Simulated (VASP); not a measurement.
Set up this calculation in VASP 6.6.1, as the native input.

| Quantity | Value |
| --- | --- |
| Task | single point |
| Functional | PBE |
| Potentials or basis | VASP PAW PBE potentials, release 64 (Ba_sv, Au) |
| Cutoff | 520 eV |
| k mesh | 6 × 6 × 4 |
| Occupations | gaussian, width 0.1 eV |
| Spin | no spin polarisation |
| Dipole correction | no |
| Further INCAR settings | ALGO = Normal; EDIFF = 1e-06; NBANDS = 23 |

The structure of BaAu2 lies in POSCAR:

```
BaAu2
1.0
    4.8604297600      0.0000000000      0.0000000000
   -2.4302148800      4.2092557000      0.0000000000
    0.0000000000      0.0000000000      4.2140550600
Ba Au
1 2
Direct
    0.0000000000      0.0000000000      0.0000000000
    0.6666666900      0.3333333400      0.5000000000
    0.3333333400      0.6666666900      0.5000000000
```

The cell comes from a database or a generator and needn't be the stable form of this composition.

These files were run (other wordings do the same):

INCAR

```
PREC = Accurate ; ENCUT = 520
EDIFF = 1E-6 ; ISMEAR = 0
SIGMA = 0.1 ; LREAL = False
LASPH = True ; NELM = 100
ALGO = Normal ; ISIF = 2
LWAVE = False ; LCHARG = True
GGA = PE ; LELF = True
LVHAR = True ; NBANDS = 23
```

KPOINTS

```
Automatic mesh
0
Gamma
  6 6 4
```

Potentials or basis: VASP PAW PBE potentials, release 64 (Ba_sv, Au).

Run with:

```bash
$ cat potpaw_PBE.64/Ba_sv/POTCAR potpaw_PBE.64/Au/POTCAR > POTCAR
$ mpirun -np 1 vasp_std > vasp.out
```

It gave:

- Pressure: 1.0 GPa
- Band gap on the k mesh: none (metal or under the smearing width)

Caveat: the k mesh is coarse (spacing up to 0.37 Å⁻¹), so the values aren't converged.

Wall time 17 s on 1 thread of Intel(R) Xeon(R) Platinum 8488C (Sapphire Rapids), with other jobs on the host, peak memory 0.21 GiB.
